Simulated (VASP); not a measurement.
# Al2O3: NMR shieldings, part 7 of 8

Aim: NMR shielding tensors and field gradients of Al2O3. The cell has space group Cmc2_1, a computed entry that need not be the common form of this compound. The start is a computed cell from the Materials Project.

VASP 6.6.1, plane waves and PAW; the level of theory is named at each step.

So far. Step 3 (Ground state): The cell has a gap of 4.17 eV on this mesh. Step 5 (Cell strained): Against the first shielding run the largest change is +0.7 ppm, on Al4.

## (6) One more run

Level of this step: chemical shifts by linear response (GIPAW), LDA; plane waves and PAW (Al, O) (VASP).

A run with a slip in its input follows, to show how it looks in the output.

INCAR

```
SYSTEM = Al2O3
PREC = Accurate
ENCUT = 560
EDIFF = 1E-09
NELM = 100
ISMEAR = 0
SIGMA = 0.01
LREAL = .FALSE.
ALGO = Normal
GGA = CA
NBANDS = 34
LWAVE = .FALSE.
LCHARG = .FALSE.
KPAR = 4
LCHIMAG = .TRUE.
LEFG = .TRUE.
DQ = 0.1
ICHIBARE = 1
LNMR_SYM_RED = .TRUE.
```

POSCAR

```
Al2O3
1.0
    4.8355584300     -2.7521685300      0.0000000000
    4.8355584300      2.7521685300      0.0000000000
    0.0000000000      0.0000000000      4.9245329300
Al O
4 6
Direct
    0.0083185832      0.3284072891      0.9312943524
    0.6715927109      0.9916814168      0.9312943524
    0.3284072891      0.0083185832      0.4312943524
    0.9916814168      0.6715927109      0.4312943524
    0.2153714547      0.7846285453      0.4890611607
    0.1034459571      0.3414998254      0.5880450672
    0.6585001746      0.8965540429      0.5880450672
    0.3414998254      0.1034459571      0.0880450672
    0.8965540429      0.6585001746      0.0880450672
    0.7846285453      0.2153714547      0.9890611607
```

KPOINTS

```
Automatic mesh
0
Gamma
4 4 4
0 0 0
```

Potentials, in the order of the species: Al and O (LDA family, release 64).

Command:

```
$ mpirun -np 4 vasp_std
```

What it wrote:

```text
[... set-up lines as in an earlier step ...]
 entering main loop
       N       E                     dE             d eps       ncg     rms          rms(c)
[... 18 cycles as in an earlier step ...]
ion   1
     0.0000000    -0.4739501     0.3725764    -0.5945860    -0.5065578     1.3935802
     0.0000349    -0.4739501     0.3725764    -0.5945860    -0.5065578     1.3935802
     0.0000480    -0.4739501     0.3725764    -0.5945860    -0.5065578     1.3935802
     0.0000661    -0.4739501     0.3725764    -0.5945860    -0.5065578     1.3935802
     0.0000910    -0.4739501     0.3725764    -0.5945860    -0.5065578     1.3935802

     0.0000000    -7.0214795     5.5028644    -9.1155026    -7.4071819    21.4628130
     0.0000349    -7.0214702     5.5028571    -9.1154904    -7.4071721    21.4627844
     0.0000480    -7.0214644     5.5028525    -9.1154828    -7.4071659    21.4627665
     0.0000661    -7.0214546     5.5028449    -9.1154701    -7.4071556    21.4627365
     0.0000910    -7.0214384     5.5028322    -9.1154490    -7.4071386    21.4626867

ion   2
     0.0000000     0.4739501     0.3725764    -0.5945860     0.5065578     1.3935802
     0.0000349     0.4739501     0.3725764    -0.5945860     0.5065578     1.3935802
     0.0000480     0.4739501     0.3725764    -0.5945860     0.5065578     1.3935802
     0.0000661     0.4739501     0.3725764    -0.5945860     0.5065578     1.3935802
     0.0000910     0.4739501     0.3725764    -0.5945860     0.5065578     1.3935802

     0.0000000     7.0214795     5.5028644    -9.1155026     7.4071819    21.4628130
     0.0000349     7.0214702     5.5028571    -9.1154904     7.4071721    21.4627844
     0.0000480     7.0214644     5.5028525    -9.1154828     7.4071659    21.4627665
     0.0000661     7.0214546     5.5028449    -9.1154701     7.4071556    21.4627365
     0.0000910     7.0214384     5.5028322    -9.1154490     7.4071386    21.4626867

ion   3
     0.0000000     0.4739501    -0.3725764    -0.5945860    -0.5065578     1.3935802
     0.0000349     0.4739501    -0.3725764    -0.5945860    -0.5065578     1.3935802
     0.0000480     0.4739501    -0.3725764    -0.5945860    -0.5065578     1.3935802
     0.0000661     0.4739501    -0.3725764    -0.5945860    -0.5065578     1.3935802
     0.0000910     0.4739501    -0.3725764    -0.5945860    -0.5065578     1.3935802

     0.0000000     7.0214795    -5.5028644    -9.1155026    -7.4071819    21.4628130
     0.0000349     7.0214702    -5.5028571    -9.1154904    -7.4071721    21.4627844
     0.0000480     7.0214644    -5.5028525    -9.1154828    -7.4071659    21.4627665
     0.0000661     7.0214546    -5.5028449    -9.1154701    -7.4071556    21.4627365
     0.0000910     7.0214384    -5.5028322    -9.1154490    -7.4071386    21.4626867

ion   4
     0.0000000    -0.4739501    -0.3725764    -0.5945860     0.5065578     1.3935802
     0.0000349    -0.4739501    -0.3725764    -0.5945860     0.5065578     1.3935802
     0.0000480    -0.4739501    -0.3725764    -0.5945860     0.5065578     1.3935802
     0.0000661    -0.4739501    -0.3725764    -0.5945860     0.5065578     1.3935802
     0.0000910    -0.4739501    -0.3725764    -0.5945860     0.5065578     1.3935802

     0.0000000    -7.0214795    -5.5028644    -9.1155026     7.4071819    21.4628130
     0.0000349    -7.0214702    -5.5028571    -9.1154904     7.4071721    21.4627844
     0.0000480    -7.0214644    -5.5028525    -9.1154828     7.4071659    21.4627665
     0.0000661    -7.0214546    -5.5028449    -9.1154701     7.4071556    21.4627365
     0.0000910    -7.0214384    -5.5028322    -9.1154490     7.4071386    21.4626867

ion   5
     0.0000000     0.0000000    -0.9974306     0.8871935     0.0000000    -4.6353693
     0.0000293     0.0000000    -0.9974306     0.8871934     0.0000000    -4.6353693
     0.0000403     0.0000000    -0.9974306     0.8871934     0.0000000    -4.6353692
     0.0000555     0.0000000    -0.9974306     0.8871934     0.0000000    -4.6353691
     0.0000765     0.0000000    -0.9974305     0.8871933     0.0000000    -4.6353689

     0.0000000     0.0000000    -2.4335555     7.4169254     0.0000000   -21.9311068
     0.0000293     0.0000000    -2.4335550     7.4169229     0.0000000   -21.9311003
     0.0000403     0.0000000    -2.4335546     7.4169213     0.0000000   -21.9310960
     0.0000555     0.0000000    -2.4335540     7.4169185     0.0000000   -21.9310886
     0.0000765     0.0000000    -2.4335530     7.4169138     0.0000000   -21.9310761

ion   6
     0.0000000    -6.8042181    -1.9929013    -3.9961389     4.4888011     4.1698830
     0.0000293    -6.8042180    -1.9929013    -3.9961389     4.4888011     4.1698830
     0.0000403    -6.8042180    -1.9929012    -3.9961389     4.4888010     4.1698830
     0.0000555    -6.8042179    -1.9929012    -3.9961388     4.4888010     4.1698829
     0.0000765    -6.8042177    -1.9929012    -3.9961387     4.4888008     4.1698828

     0.0000000   -24.6875778    -7.3037903   -13.7960560    16.3862731    15.0426229
     0.0000293   -24.6875711    -7.3037883   -13.7960523    16.3862686    15.0426188
     0.0000403   -24.6875666    -7.3037870   -13.7960499    16.3862656    15.0426161
     0.0000555   -24.6875590    -7.3037847   -13.7960457    16.3862605    15.0426114
     0.0000765   -24.6875461    -7.3037809   -13.7960386    16.3862520    15.0426036

ion   7
     0.0000000     6.8042181    -1.9929013    -3.9961389    -4.4888011     4.1698830
     0.0000293     6.8042180    -1.9929013    -3.9961389    -4.4888011     4.1698830
     0.0000403     6.8042180    -1.9929012    -3.9961389    -4.4888010     4.1698830
     0.0000555     6.8042179    -1.9929012    -3.9961388    -4.4888010     4.1698829
     0.0000765     6.8042177    -1.9929012    -3.9961387    -4.4888008     4.1698828

     0.0000000    24.6875778    -7.3037903   -13.7960560   -16.3862731    15.0426229
     0.0000293    24.6875711    -7.3037883   -13.7960523   -16.3862686    15.0426188
     0.0000403    24.6875666    -7.3037870   -13.7960499   -16.3862656    15.0426161
     0.0000555    24.6875590    -7.3037847   -13.7960457   -16.3862605    15.0426114
     0.0000765    24.6875461    -7.3037809   -13.7960386   -16.3862520    15.0426036

ion   8
     0.0000000     6.8042181     1.9929013    -3.9961389     4.4888011     4.1698830
     0.0000293     6.8042180     1.9929013    -3.9961389     4.4888011     4.1698830
     0.0000403     6.8042180     1.9929012    -3.9961389     4.4888010     4.1698830
     0.0000555     6.8042179     1.9929012    -3.9961388     4.4888010     4.1698829
     0.0000765     6.8042177     1.9929012    -3.9961387     4.4888008     4.1698828

     0.0000000    24.6875778     7.3037903   -13.7960560    16.3862731    15.0426229
[...]
DAV:   7    -0.479473501033E+03   -0.22826E-07   -0.22950E-07  1678   0.233E-03
DAV:   8    -0.479473501034E+03   -0.10792E-08   -0.96485E-09  1730   0.465E-04
       N       E                     dE             d eps       ncg     rms
RMM:   1    -0.153388215826E+03   -0.15339E+03   -0.19139E+02  2467   0.554E+01
RMM:   2    -0.157060518077E+03   -0.36723E+01   -0.98390E+00  2755   0.941E+00
RMM:   3    -0.157388485361E+03   -0.32797E+00   -0.38251E-01  2761   0.176E+00
RMM:   4    -0.157405641799E+03   -0.17156E-01   -0.39439E-02  2772   0.460E-01
RMM:   5    -0.157407261536E+03   -0.16197E-02   -0.24107E-03  2764   0.119E-01
RMM:   6    -0.157407396344E+03   -0.13481E-03   -0.33324E-04  2782   0.355E-02
RMM:   7    -0.157407409513E+03   -0.13169E-04   -0.19597E-05  2766   0.928E-03
RMM:   8    -0.157407410622E+03   -0.11087E-05   -0.25651E-06  2525   0.285E-03
RMM:   9    -0.157407410747E+03   -0.12574E-06   -0.19619E-07  2088   0.814E-04
RMM:  10    -0.157407410759E+03   -0.11714E-07   -0.25407E-08  1790   0.279E-04
RMM:  11    -0.157407410761E+03   -0.15087E-08   -0.26404E-09  1520   0.112E-04
RMM:  12    -0.157407410761E+03   -0.15672E-09   -0.31684E-10  1340   0.660E-05
BDIR= 3  IDIR= 1  IQ=  0
DAV:   1    -0.479497038892E+03   -0.47950E+03   -0.13093E-10   824   0.821E-05
DAV:   2    -0.479497038892E+03   -0.49795E-10   -0.20360E-11   822   0.258E-05
       N       E                     dE             d eps       ncg     rms
[... 10 cycles as in an earlier step ...]
RMM:  11    -0.162527961363E+03   -0.13559E-08   -0.20502E-09  1457   0.102E-04
RMM:  12    -0.162527961363E+03   -0.11423E-09   -0.28143E-10  1285   0.633E-05
BDIR= 3  IDIR= 1  IQ=  1
DAV:   1    -0.475717722752E+03   -0.47572E+03   -0.47160E+02  1510   0.999E+01
DAV:   2    -0.479495413421E+03   -0.37777E+01   -0.37710E+01  1792   0.288E+01
DAV:   3    -0.479524950287E+03   -0.29537E-01   -0.29519E-01  1744   0.303E+00
DAV:   4    -0.479525494137E+03   -0.54385E-03   -0.54374E-03  1720   0.394E-01
DAV:   5    -0.479525509481E+03   -0.15345E-04   -0.15343E-04  1760   0.654E-02
DAV:   6    -0.479525509993E+03   -0.51174E-06   -0.51172E-06  1714   0.119E-02
DAV:   7    -0.479525510012E+03   -0.18695E-07   -0.18750E-07  1736   0.223E-03
DAV:   8    -0.479525510013E+03   -0.80445E-09   -0.73539E-09  1708   0.440E-04
       N       E                     dE             d eps       ncg     rms
RMM:   1    -0.152581956276E+03   -0.15258E+03   -0.18810E+02  2492   0.553E+01
RMM:   2    -0.156037718143E+03   -0.34558E+01   -0.89841E+00  2756   0.930E+00
RMM:   3    -0.156336908272E+03   -0.29919E+00   -0.34862E-01  2763   0.171E+00
RMM:   4    -0.156351683757E+03   -0.14775E-01   -0.34550E-02  2769   0.438E-01
RMM:   5    -0.156353037572E+03   -0.13538E-02   -0.20064E-03  2769   0.112E-01
RMM:   6    -0.156353148501E+03   -0.11093E-03   -0.27559E-04  2780   0.334E-02
RMM:   7    -0.156353159480E+03   -0.10980E-04   -0.16044E-05  2772   0.870E-03
RMM:   8    -0.156353160363E+03   -0.88253E-06   -0.21327E-06  2525   0.265E-03
RMM:   9    -0.156353160464E+03   -0.10118E-06   -0.14749E-07  2087   0.737E-04
RMM:  10    -0.156353160473E+03   -0.87159E-08   -0.21072E-08  1782   0.254E-04
RMM:  11    -0.156353160474E+03   -0.11160E-08   -0.17212E-09  1510   0.100E-04
RMM:  12    -0.156353160474E+03   -0.98737E-10   -0.24475E-10  1324   0.622E-05
BDIR= 3  IDIR= 2  IQ= -1
DAV:   1    -0.475314259123E+03   -0.47531E+03   -0.46843E+02  1496   0.100E+02
DAV:   2    -0.479301577364E+03   -0.39873E+01   -0.39774E+01  1830   0.287E+01
DAV:   3    -0.479334035538E+03   -0.32458E-01   -0.32440E-01  1678   0.313E+00
DAV:   4    -0.479334658567E+03   -0.62303E-03   -0.62282E-03  1810   0.405E-01
DAV:   5    -0.479334677251E+03   -0.18683E-04   -0.18680E-04  1654   0.691E-02
DAV:   6    -0.479334677921E+03   -0.66983E-06   -0.66986E-06  1828   0.127E-02
DAV:   7    -0.479334677948E+03   -0.26999E-07   -0.26995E-07  1662   0.244E-03
DAV:   8    -0.479334677949E+03   -0.10842E-08   -0.10439E-08  1758   0.471E-04
DAV:   9    -0.479334677949E+03   -0.11255E-10   -0.45733E-10  1166   0.101E-04
       N       E                     dE             d eps       ncg     rms
RMM:   1    -0.153767433169E+03   -0.15377E+03   -0.19505E+02  2435   0.553E+01
RMM:   2    -0.157375722192E+03   -0.36083E+01   -0.87285E+00  2743   0.940E+00
RMM:   3    -0.157697569608E+03   -0.32185E+00   -0.36291E-01  2762   0.177E+00
RMM:   4    -0.157715129639E+03   -0.17560E-01   -0.38600E-02  2776   0.469E-01
RMM:   5    -0.157716760474E+03   -0.16308E-02   -0.25219E-03  2776   0.118E-01
RMM:   6    -0.157716883107E+03   -0.12263E-03   -0.25959E-04  2776   0.345E-02
RMM:   7    -0.157716898129E+03   -0.15022E-04   -0.23451E-05  2774   0.986E-03
RMM:   8    -0.157716899574E+03   -0.14448E-05   -0.37533E-06  2540   0.318E-03
RMM:   9    -0.157716899725E+03   -0.15141E-06   -0.21957E-07  2101   0.858E-04
RMM:  10    -0.157716899739E+03   -0.13341E-07   -0.33516E-08  1843   0.297E-04
RMM:  11    -0.157716899740E+03   -0.15565E-08   -0.23574E-09  1522   0.107E-04
RMM:  12    -0.157716899740E+03   -0.13688E-09   -0.31396E-10  1339   0.653E-05
BDIR= 3  IDIR= 2  IQ=  0
DAV:   1    -0.479497038892E+03   -0.47950E+03   -0.13094E-10   824   0.821E-05
DAV:   2    -0.479497038892E+03    0.66109E-10   -0.17576E-11   822   0.258E-05
       N       E                     dE             d eps       ncg     rms
[... 10 cycles as in an earlier step ...]
RMM:  11    -0.162729009603E+03   -0.11406E-08   -0.16391E-09  1504   0.100E-04
RMM:  12    -0.162729009604E+03   -0.97259E-10   -0.23097E-10  1326   0.634E-05
BDIR= 3  IDIR= 2  IQ=  1
DAV:   1    -0.475862363700E+03   -0.47586E+03   -0.46792E+02  1500   0.100E+02
DAV:   2    -0.479634060886E+03   -0.37717E+01   -0.37655E+01  1806   0.285E+01
DAV:   3    -0.479663934800E+03   -0.29874E-01   -0.29864E-01  1694   0.303E+00
DAV:   4    -0.479664504854E+03   -0.57005E-03   -0.56995E-03  1794   0.390E-01
DAV:   5    -0.479664521602E+03   -0.16748E-04   -0.16746E-04  1638   0.665E-02
DAV:   6    -0.479664522187E+03   -0.58478E-06   -0.58477E-06  1810   0.120E-02
DAV:   7    -0.479664522209E+03   -0.22770E-07   -0.22806E-07  1662   0.229E-03
DAV:   8    -0.479664522210E+03   -0.98379E-09   -0.95744E-09  1722   0.450E-04
       N       E                     dE             d eps       ncg     rms
RMM:   1    -0.152692959376E+03   -0.15269E+03   -0.18829E+02  2450   0.551E+01
RMM:   2    -0.155977743100E+03   -0.32848E+01   -0.76692E+00  2749   0.926E+00
RMM:   3    -0.156282997358E+03   -0.30525E+00   -0.31824E-01  2763   0.175E+00
RMM:   4    -0.156298435178E+03   -0.15438E-01   -0.32949E-02  2772   0.461E-01
RMM:   5    -0.156300137694E+03   -0.17025E-02   -0.27680E-03  2778   0.124E-01
RMM:   6    -0.156300266621E+03   -0.12893E-03   -0.27486E-04  2772   0.356E-02
RMM:   7    -0.156300282057E+03   -0.15436E-04   -0.23334E-05  2776   0.102E-02
RMM:   8    -0.156300283442E+03   -0.13843E-05   -0.35533E-06  2550   0.322E-03
RMM:   9    -0.156300283593E+03   -0.15176E-06   -0.21195E-07  2119   0.867E-04
RMM:  10    -0.156300283606E+03   -0.12817E-07   -0.32805E-08  1862   0.298E-04
RMM:  11    -0.156300283608E+03   -0.15157E-08   -0.22082E-09  1533   0.108E-04
RMM:  12    -0.156300283608E+03   -0.13324E-09   -0.34156E-10  1371   0.660E-05
       N       E                     dE             d eps       ncg     rms
RLQ:   1    -0.214653254779E+01   -0.21465E+01   -0.32306E+00  1867   0.629E+00
RLQ:   2    -0.226265568026E+01   -0.11612E+00   -0.25310E-01  2707   0.150E+00
RLQ:   3    -0.226930575733E+01   -0.66501E-02   -0.94380E-03  2631   0.255E-01
RLQ:   4    -0.226963451139E+01   -0.32875E-03   -0.55440E-04  2737   0.588E-02
RLQ:   5    -0.226966096583E+01   -0.26454E-04   -0.54763E-05  2701   0.155E-02
RLQ:   6    -0.226966320033E+01   -0.22345E-05   -0.47704E-06  2382   0.421E-03
RLQ:   7    -0.226966339085E+01   -0.19052E-06   -0.33175E-07  2221   0.116E-03
RLQ:   8    -0.226966340828E+01   -0.17435E-07   -0.36493E-08  1960   0.369E-04
RLQ:   9    -0.226966341020E+01   -0.19194E-08   -0.36302E-09  1587   0.130E-04
RLQ:  10    -0.226966341039E+01   -0.18868E-09   -0.38665E-10  1354   0.712E-05
```

Run time: 17 min. Hardware: 4 MPI ranks of AMD EPYC 7R43, shared host; peak memory 2.2 GiB.

[end of part 7 of 8]

[Lines on the potential files, build, host, timing and source positions are cut from VASP's logs without a mark.]

[Logs are printed without paths, hosts, clocks, repeated set-up lines and the standing remarks that a program may print on its own settings, such as how far it seeks lower states.]

[Hosts, paths, dates, database ids (printed as entryN), source tags and the programs' standing remarks are cut or masked in the printed files.]
